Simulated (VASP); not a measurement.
## Mg2Ge: what moves the LDA gap besides the functional

How far does the LDA gap of Mg2Ge depend on mesh and cell? The starting structure is a computed structure from the Materials Project. Cell and atoms stay as given unless a step says otherwise.

Main program and level: VASP 6.6.1; Kohn-Sham DFT with plane waves and PAW; LDA.

### 1. Starting point

The structure is cubic, space group Fm-3m (No. 225). Conventional cell: a = 6.369 Å, b = 6.369 Å, c = 6.369 Å, α = 90.00°, β = 90.00°, γ = 90.00°. Nearest to Ge lie 8 Mg at 2.76 Å. Nearest to Mg lie 4 Ge at 2.76 Å. Farther neighbours are not listed.

### 2. Reference bands

INCAR

```
SYSTEM = Mg2Ge
PREC = Accurate
ENCUT = 360
EDIFF = 1E-06
NELM = 100
ISMEAR = 0
SIGMA = 0.03
LREAL = .FALSE.
ALGO = Normal
GGA = CA
NBANDS = 22
LORBIT = 11
LWAVE = .FALSE.
LCHARG = .FALSE.
KPAR = 4
LASPH = .TRUE.
```

POSCAR

```
Mg2Ge
1.0
    0.0000000000      3.1842959198      3.1842959198
    3.1842959198      0.0000000000      3.1842959198
    3.1842959198      3.1842959198      0.0000000000
Ge Mg
1 2
Direct
    0.0000000000      0.0000000000      0.0000000000
    0.2500000000      0.2500000000      0.2500000000
    0.7500000000      0.7500000000      0.7500000000
```

KPOINTS

```
Automatic mesh
0
Gamma
6 6 6
0 0 0
```

KPOINTS_OPT

```
Line mode
10
Line-mode
Reciprocal
  0.00000000   0.00000000   0.00000000 GAMMA
  0.50000000   0.00000000   0.50000000 X

  0.50000000   0.00000000   0.50000000 X
  0.50000000   0.25000000   0.75000000 W

  0.50000000   0.25000000   0.75000000 W
  0.37500000   0.37500000   0.75000000 K

  0.37500000   0.37500000   0.75000000 K
  0.00000000   0.00000000   0.00000000 GAMMA

  0.00000000   0.00000000   0.00000000 GAMMA
  0.50000000   0.50000000   0.50000000 L

  0.50000000   0.50000000   0.50000000 L
  0.62500000   0.25000000   0.62500000 U

  0.62500000   0.25000000   0.62500000 U
  0.50000000   0.25000000   0.75000000 W

  0.50000000   0.25000000   0.75000000 W
  0.50000000   0.50000000   0.50000000 L

  0.50000000   0.50000000   0.50000000 L
  0.37500000   0.37500000   0.75000000 K

  0.62500000   0.25000000   0.62500000 U
  0.50000000   0.00000000   0.50000000 X
```

PAW data sets: Ge_d and Mg (LDA family, release 64).

The run is started by

```bash
> mpirun -np 4 vasp_std
```

What it wrote:

```text
[banner, memory and clock lines left out]
running    4 mpi-ranks, on    1 nodes
 distrk:  each k-point on    1 cores,    4 groups
 distr:  one band on    1 cores,    1 groups

 POSCAR found type information on POSCAR GeMg
 POSCAR found :  2 types and       3 ions
 LDA part: xc-table for (Slater(with rela. corr.)+CA(PZ))
 , standard interpolation
 POSCAR, INCAR and KPOINTS ok, starting setup
 FFT: planning ... GRIDC
 FFT: planning ... GRID_SOFT
 FFT: planning ... GRID
 WAVECAR not read
 entering main loop
       N       E                     dE             d eps       ncg     rms          rms(c)
DAV:   1     0.104767594963E+03    0.10477E+03   -0.67650E+03   928   0.110E+03
DAV:   2     0.513426252954E+01   -0.99633E+02   -0.92166E+02   760   0.396E+02
DAV:   3    -0.100014509912E+02   -0.15136E+02   -0.15058E+02   830   0.742E+01
DAV:   4    -0.104269437471E+02   -0.42549E+00   -0.42541E+00   836   0.125E+01
DAV:   5    -0.104333238477E+02   -0.63801E-02   -0.63800E-02   830   0.181E+00    0.339E+00
DAV:   6    -0.994898232852E+01    0.48434E+00   -0.35953E-01   866   0.273E+00    0.171E+00
DAV:   7    -0.985004388233E+01    0.98938E-01   -0.20038E-01   838   0.217E+00    0.535E-01
DAV:   8    -0.984735439302E+01    0.26895E-02   -0.19569E-02   982   0.140E+00    0.131E-01
DAV:   9    -0.984696754412E+01    0.38685E-03   -0.12175E-03   976   0.446E-01    0.305E-02
DAV:  10    -0.984695502810E+01    0.12516E-04   -0.66280E-05   794   0.542E-02    0.888E-03
DAV:  11    -0.984695733549E+01   -0.23074E-05   -0.97754E-06   906   0.248E-02    0.506E-03
DAV:  12    -0.984695653312E+01    0.80237E-06   -0.17864E-06   784   0.110E-02
   1 F= -.98469565E+01 E0= -.98469535E+01  d E =-.597764E-05
 Start KPOINTS_OPT (optional k-point list driver)
k-point batch [1-16\100]
       N       E                     dE             ncg
DAV:   1    -0.160651827090E+04   -0.67714E+04      880
DAV:   2    -0.308253173127E+04   -0.14760E+04      752
DAV:   3    -0.330778689831E+04   -0.22526E+03      856
DAV:   4    -0.331373466071E+04   -0.59478E+01      812
DAV:   5    -0.331383023461E+04   -0.95574E-01      890
DAV:   6    -0.331383287654E+04   -0.26419E-02      836
DAV:   7    -0.331383297192E+04   -0.95381E-04      890
DAV:   8    -0.331383297589E+04   -0.39729E-05      754
DAV:   9    -0.331383297604E+04   -0.14520E-06      586
[...]
k-point batch [97-100\100]
       N       E                     dE             ncg
DAV:   1     0.533291433683E+04   -0.23648E+04      214
DAV:   2     0.492713306723E+04   -0.40578E+03      188
DAV:   3     0.486747064549E+04   -0.59662E+02      236
DAV:   4     0.486572564350E+04   -0.17450E+01      226
DAV:   5     0.486569441972E+04   -0.31224E-01      196
DAV:   6     0.486569348448E+04   -0.93523E-03      242
DAV:   7     0.486569344659E+04   -0.37898E-04      208
DAV:   8     0.486569344480E+04   -0.17897E-05      204
DAV:   9     0.486569344473E+04   -0.70687E-07      148
```

The job ended after 9.2 s (4 MPI ranks of Intel Xeon Platinum 8559C (Emerald Rapids), shared host; peak memory 0.58 GiB).

Lines that name or quote the potential files are left out of all logs, and their timing lines are given in words.

Parts of OUTCAR (step 2):

```text
ion  position               nearest neighbor table
   1  0.000  0.000  0.000-   3 2.76   3 2.76   3 2.76   2 2.76   3 2.76   2 2.76   2 2.76   2 2.76

  LATTYP: Found a face centered cubic cell.
 ALAT       =     6.3685918396

 Subroutine GETGRP returns: Found 48 space group operations
 (whereof 48 operations were pure point group operations)

The static configuration has the point symmetry O_h .

 Found     16 irreducible k-points:

   k-points           NKPTS =     16   k-points in BZ     NKDIM =     16   number of bands    NBANDS=     22

   dimension x,y,z NGX =    28 NGY =   28 NGZ =   28
   dimension x,y,z NGXF=    56 NGYF=   56 NGZF=   56

   ENCUT  =  360.0 eV  26.46 Ry    5.14 a.u.   6.97  6.97  6.97*2*pi/ulx,y,z

   NELECT =      18.0000    total number of electrons

 k-points in reciprocal lattice and weights: Automatic mesh
   0.00000000  0.00000000  0.00000000       0.005
   0.16666667  0.00000000  0.00000000       0.037
   0.33333333  0.00000000  0.00000000       0.037
   0.50000000  0.00000000  0.00000000       0.019
   0.16666667  0.16666667  0.00000000       0.028
   0.33333333  0.16666667  0.00000000       0.111
   0.50000000  0.16666667  0.00000000       0.111
  -0.33333333  0.16666667  0.00000000       0.111
  -0.16666667  0.16666667  0.00000000       0.056
[...]
-0.33333333  0.33333333  0.16666667       0.111
  -0.33333333  0.50000000  0.16666667       0.056

 average (electrostatic) potential at core
       1 -75.6903       2 -38.5517       3 -38.5517

 E-fermi :   3.4443

 k-point     1 :       0.0000    0.0000    0.0000
  band No.  band energies     occupation
    ...
      5     -20.3827      2.00000
      6      -6.4198      2.00000
      7       3.3816      1.99687
      8       3.3816      1.99687
      9       3.3816      1.99687
     10       4.3377      0.00000
     11       6.1882      0.00000
     12       6.1882      0.00000
     13       6.1882      0.00000
     14       9.3669      0.00000
    ...

 k-point     2 :       0.1667    0.0000    0.0000
  band No.  band energies     occupation
    ...
      5     -20.3827      2.00000
      6      -6.1922      2.00000
      7       1.4387      2.00000
      8       3.1275      2.00000
      9       3.1275      2.00000
     10       4.9375      0.00000
     11       6.5962      0.00000
     12       6.5962      0.00000
     13       7.0942      0.00000
     14       8.5205      0.00000
    ...

 k-point     3 :       0.3333    0.0000    0.0000
  band No.  band energies     occupation
    ...
      5     -20.3826      2.00000
      6      -5.6075      2.00000
      7      -0.5787      2.00000
      8       2.7760      2.00000
      9       2.7760      2.00000
     10       4.5024      0.00000
     11       6.4113      0.00000
     12       6.4113      0.00000
     13       8.4464      0.00000
     14       9.4151      0.00000
    ...

  Total       -1.0024552     -1.0024552     -1.0024552     -0.0000000      0.0000000      0.0000000
  in kB      -24.8716909    -24.8716909    -24.8716909     -0.0000000      0.0000000      0.0000000
  external PRESSURE =     -24.8716909 kB  Pullay stress =       0.0000000 kB

  energy-cutoff  :      360.00
  volume of cell :       64.58
      direct lattice vectors                 reciprocal lattice vectors
     0.000000000  3.184295920  3.184295920    -0.157020582  0.157020582  0.157020582
     3.184295920  0.000000000  3.184295920     0.157020582 -0.157020582  0.157020582
     3.184295920  3.184295920  0.000000000     0.157020582  0.157020582 -0.157020582

 POSITION                                       TOTAL-FORCE (eV/Angst)
 -----------------------------------------------------------------------------------
      0.00000      0.00000      0.00000        -0.000000     -0.000000      0.000000
      1.59215      1.59215      1.59215         0.000000      0.000000      0.000000
      4.77644      4.77644      4.77644        -0.000000     -0.000000     -0.000000
 -----------------------------------------------------------------------------------
    total drift:                               -0.000000     -0.000000      0.000000

  FREE ENERGIE OF THE ION-ELECTRON SYSTEM (eV)
  ---------------------------------------------------
  free  energy   TOTEN  =        -9.8469565331 eV

  energy  without entropy=       -9.8469505555  energy(sigma->0) =       -9.84695354

 total charge
# of ion       s       p       d       tot
------------------------------------------
    1        1.125   1.390   9.961  12.475
    2        0.188   0.144   0.024   0.356
    3        0.188   0.144   0.024   0.356
--------------------------------------------------
tot          1.500   1.678  10.008  13.187

[... 3 further parts left out ...]
```

Spin-orbit coupling is off here; it would split degenerate levels. At this level the cell is under a tension of 2.5 GPa, so at these settings it is away from equilibrium.

The reference gap is 0.125 eV.

### 3. Bands with cell and atoms relaxed by LDA

Against step 2 the input has another starting structure. The cell comes from a relaxation at this level, not shown (61.54 Å³).

INCAR is that of step 2.

POSCAR

```
Mg2Ge
1.0
    0.0000000000      3.1335504704      3.1335504704
    3.1335504704      0.0000000000      3.1335504704
    3.1335504704      3.1335504704      0.0000000000
Ge Mg
1 2
Direct
    0.0000000000      0.0000000000      0.0000000000
    0.2500000000      0.2500000000      0.2500000000
    0.7500000000      0.7500000000      0.7500000000
```

KPOINTS is that of step 2.

KPOINTS_OPT is that of step 2.

The run is started by

```bash
> mpirun -np 4 vasp_std
```

What it wrote:

```text
[... set-up lines as in an earlier step ...]
 entering main loop
       N       E                     dE             d eps       ncg     rms          rms(c)
DAV:   1     0.104523369361E+03    0.10452E+03   -0.65527E+03   906   0.113E+03
DAV:   2     0.467845884205E+01   -0.99845E+02   -0.93671E+02   766   0.407E+02
DAV:   3    -0.100301998684E+02   -0.14709E+02   -0.14633E+02   844   0.719E+01
DAV:   4    -0.104518166022E+02   -0.42162E+00   -0.42155E+00   848   0.126E+01
[...]
DAV:  10    -0.987025513335E+01    0.16019E-04   -0.72560E-05   818   0.571E-02    0.879E-03
DAV:  11    -0.987025704082E+01   -0.19075E-05   -0.94593E-06   890   0.252E-02    0.551E-03
DAV:  12    -0.987025627035E+01    0.77047E-06   -0.16748E-06   796   0.106E-02
   1 F= -.98702563E+01 E0= -.98702191E+01  d E =-.744153E-04
 Start KPOINTS_OPT (optional k-point list driver)
k-point batch [1-16\100]
       N       E                     dE             ncg
DAV:   1    -0.144894036886E+04   -0.66106E+04      890
DAV:   2    -0.299460543603E+04   -0.15457E+04      746
DAV:   3    -0.322918157102E+04   -0.23458E+03      882
DAV:   4    -0.323517426666E+04   -0.59927E+01      860
DAV:   5    -0.323526663677E+04   -0.92370E-01      810
DAV:   6    -0.323526896875E+04   -0.23320E-02      892
DAV:   7    -0.323526904841E+04   -0.79664E-04      830
DAV:   8    -0.323526905153E+04   -0.31155E-05      766
DAV:   9    -0.323526905164E+04   -0.10758E-06      508
[...]
k-point batch [97-100\100]
       N       E                     dE             ncg
DAV:   1     0.570576976718E+04   -0.23993E+04      222
DAV:   2     0.529303468245E+04   -0.41274E+03      194
DAV:   3     0.523017132481E+04   -0.62863E+02      202
DAV:   4     0.522852804199E+04   -0.16433E+01      212
DAV:   5     0.522850301181E+04   -0.25030E-01      196
DAV:   6     0.522850235363E+04   -0.65817E-03      242
DAV:   7     0.522850233051E+04   -0.23122E-04      208
DAV:   8     0.522850232955E+04   -0.96307E-06      212
```

It took 11 s on 4 MPI ranks; peak memory 0.56 GiB; 41 s of CPU time.

OUTCAR, selected parts (step 3):

```text
  Total        0.0220761      0.0220761      0.0220761      0.0000000      0.0000000     -0.0000000
  in kB        0.5747685      0.5747685      0.5747685      0.0000000      0.0000000     -0.0000000
  external PRESSURE =       0.5747685 kB  Pullay stress =       0.0000000 kB

 POSITION                                       TOTAL-FORCE (eV/Angst)
 -----------------------------------------------------------------------------------
      0.00000      0.00000      0.00000         0.000000      0.000000      0.000000
      1.56678      1.56678      1.56678         0.000000     -0.000000      0.000000
      4.70033      4.70033      4.70033        -0.000000      0.000000     -0.000000
 -----------------------------------------------------------------------------------
    total drift:                               -0.000000     -0.000000      0.000000

  FREE ENERGIE OF THE ION-ELECTRON SYSTEM (eV)
  ---------------------------------------------------
  free  energy   TOTEN  =        -9.8702562704 eV

  energy  without entropy=       -9.8701818551  energy(sigma->0) =       -9.87021906

[... 1 part as in an earlier step ...]

[... 2 further parts left out ...]
[key lines of the parts left out:]
E-fermi :   3.7185
```

With cell and atoms relaxed by LDA the gap is 0.081 eV, -0.044 eV from the reference.

### 4. Bands with an 8×8×8 mesh

Against step 2 the input has an 8×8×8 mesh.

INCAR is that of step 3.

POSCAR

```
Mg2Ge
1.0
    0.0000000000      3.1842959198      3.1842959198
    3.1842959198      0.0000000000      3.1842959198
    3.1842959198      3.1842959198      0.0000000000
Ge Mg
1 2
Direct
    0.0000000000      0.0000000000      0.0000000000
    0.2500000000      0.2500000000      0.2500000000
    0.7500000000      0.7500000000      0.7500000000
```

KPOINTS

```
Automatic mesh
0
Gamma
8 8 8
0 0 0
```

KPOINTS_OPT is that of step 3.

The run is started by

```bash
> mpirun -np 4 vasp_std
```

What it wrote:

```text
[... set-up lines as in an earlier step ...]
 entering main loop
       N       E                     dE             d eps       ncg     rms          rms(c)
DAV:   1     0.104903447819E+03    0.10490E+03   -0.66549E+03  1618   0.109E+03
DAV:   2     0.513692855659E+01   -0.99767E+02   -0.94309E+02  1368   0.405E+02
DAV:   3    -0.100125877680E+02   -0.15150E+02   -0.15078E+02  1530   0.731E+01
DAV:   4    -0.104381414225E+02   -0.42555E+00   -0.42547E+00  1528   0.125E+01
[...]
DAV:  11    -0.986922683212E+01   -0.25698E-05   -0.12491E-05  1630   0.266E-02    0.583E-03
DAV:  12    -0.986922572229E+01    0.11098E-05   -0.24228E-06  1532   0.128E-02    0.913E-04
DAV:  13    -0.986922572912E+01   -0.68330E-08   -0.24395E-07   860   0.205E-03
   1 F= -.98692257E+01 E0= -.98692251E+01  d E =-.128593E-05
 Start KPOINTS_OPT (optional k-point list driver)
k-point batch [1-29\100]
       N       E                     dE             ncg
DAV:   1    -0.280540053872E+04   -0.14758E+05     1614
DAV:   2    -0.564140749600E+04   -0.28360E+04     1346
DAV:   3    -0.607551669219E+04   -0.43411E+03     1574
DAV:   4    -0.608757557399E+04   -0.12059E+02     1510
DAV:   5    -0.608776131955E+04   -0.18575E+00     1554
DAV:   6    -0.608776631891E+04   -0.49994E-02     1568
DAV:   7    -0.608776649861E+04   -0.17970E-03     1600
DAV:   8    -0.608776650537E+04   -0.67644E-05     1430
DAV:   9    -0.608776650561E+04   -0.23798E-06      988
[...]
k-point batch [88-100\100]
       N       E                     dE             ncg
DAV:   1     0.543012751653E+04   -0.74526E+04      716
DAV:   2     0.418366456902E+04   -0.12465E+04      618
DAV:   3     0.398971982513E+04   -0.19394E+03      672
DAV:   4     0.398427627431E+04   -0.54436E+01      740
DAV:   5     0.398418986906E+04   -0.86405E-01      696
DAV:   6     0.398418760074E+04   -0.22683E-02      760
DAV:   7     0.398418751549E+04   -0.85257E-04      714
DAV:   8     0.398418751179E+04   -0.36973E-05      692
DAV:   9     0.398418751165E+04   -0.13621E-06      442
```

The job ended after 14 s (4 MPI ranks; peak memory 0.62 GiB).

From OUTCAR (step 4):

```text
  Total       -0.9846158     -0.9846158     -0.9846158     -0.0000000      0.0000000      0.0000000
  in kB      -24.4290811    -24.4290811    -24.4290811     -0.0000000      0.0000000      0.0000000
  external PRESSURE =     -24.4290811 kB  Pullay stress =       0.0000000 kB

 POSITION                                       TOTAL-FORCE (eV/Angst)
 -----------------------------------------------------------------------------------
      0.00000      0.00000      0.00000         0.000000     -0.000000      0.000000
      1.59215      1.59215      1.59215         0.000000      0.000000      0.000000
      4.77644      4.77644      4.77644        -0.000000     -0.000000     -0.000000
 -----------------------------------------------------------------------------------
    total drift:                               -0.000000     -0.000000      0.000000

  FREE ENERGIE OF THE ION-ELECTRON SYSTEM (eV)
  ---------------------------------------------------
  free  energy   TOTEN  =        -9.8692257291 eV

  energy  without entropy=       -9.8692244432  energy(sigma->0) =       -9.86922509

[... 1 part as in an earlier step ...]

[... 2 further parts left out ...]
[key lines of the parts left out:]
E-fermi :   3.4396
```

With an 8×8×8 mesh the gap is 0.135 eV, +0.009 eV from the reference.

### 5. The runs compared

```tsv
run	gap (eV)	change (eV)	core minutes
reference	0.125	-	0.613
cell and atoms relaxed by LDA	0.081	-0.044	0.76
an 8×8×8 mesh	0.135	0.009	0.947
```

Core minutes are wall time times ranks of the run shown, on a shared host.

### 6. Results

| Item | Value |
| --- | --- |
| reference gap | 0.125 eV |
| gap with cell and atoms relaxed by LDA | 0.081 eV |
| gap with an 8×8×8 mesh | 0.135 eV |

**Reading.** Among the runs that read a gap along the path, the one with cell and atoms relaxed by LDA moves it most, by -0.044 eV. On finer settings it changes by +0.009 eV with an 8×8×8 mesh. The functional's own error isn't tested here. Further runs on this material are not shown.

[Lines on the potential files, build, host, timing and source positions are cut from VASP's logs without a mark.]

[Logs are printed without paths, hosts, clocks, repeated set-up lines and the standing remarks that a program may print on its own settings, such as how far it seeks lower states.]

[Hosts, paths, dates, database ids (printed as entryN), source tags and the programs' standing remarks are cut or masked in the printed files.]
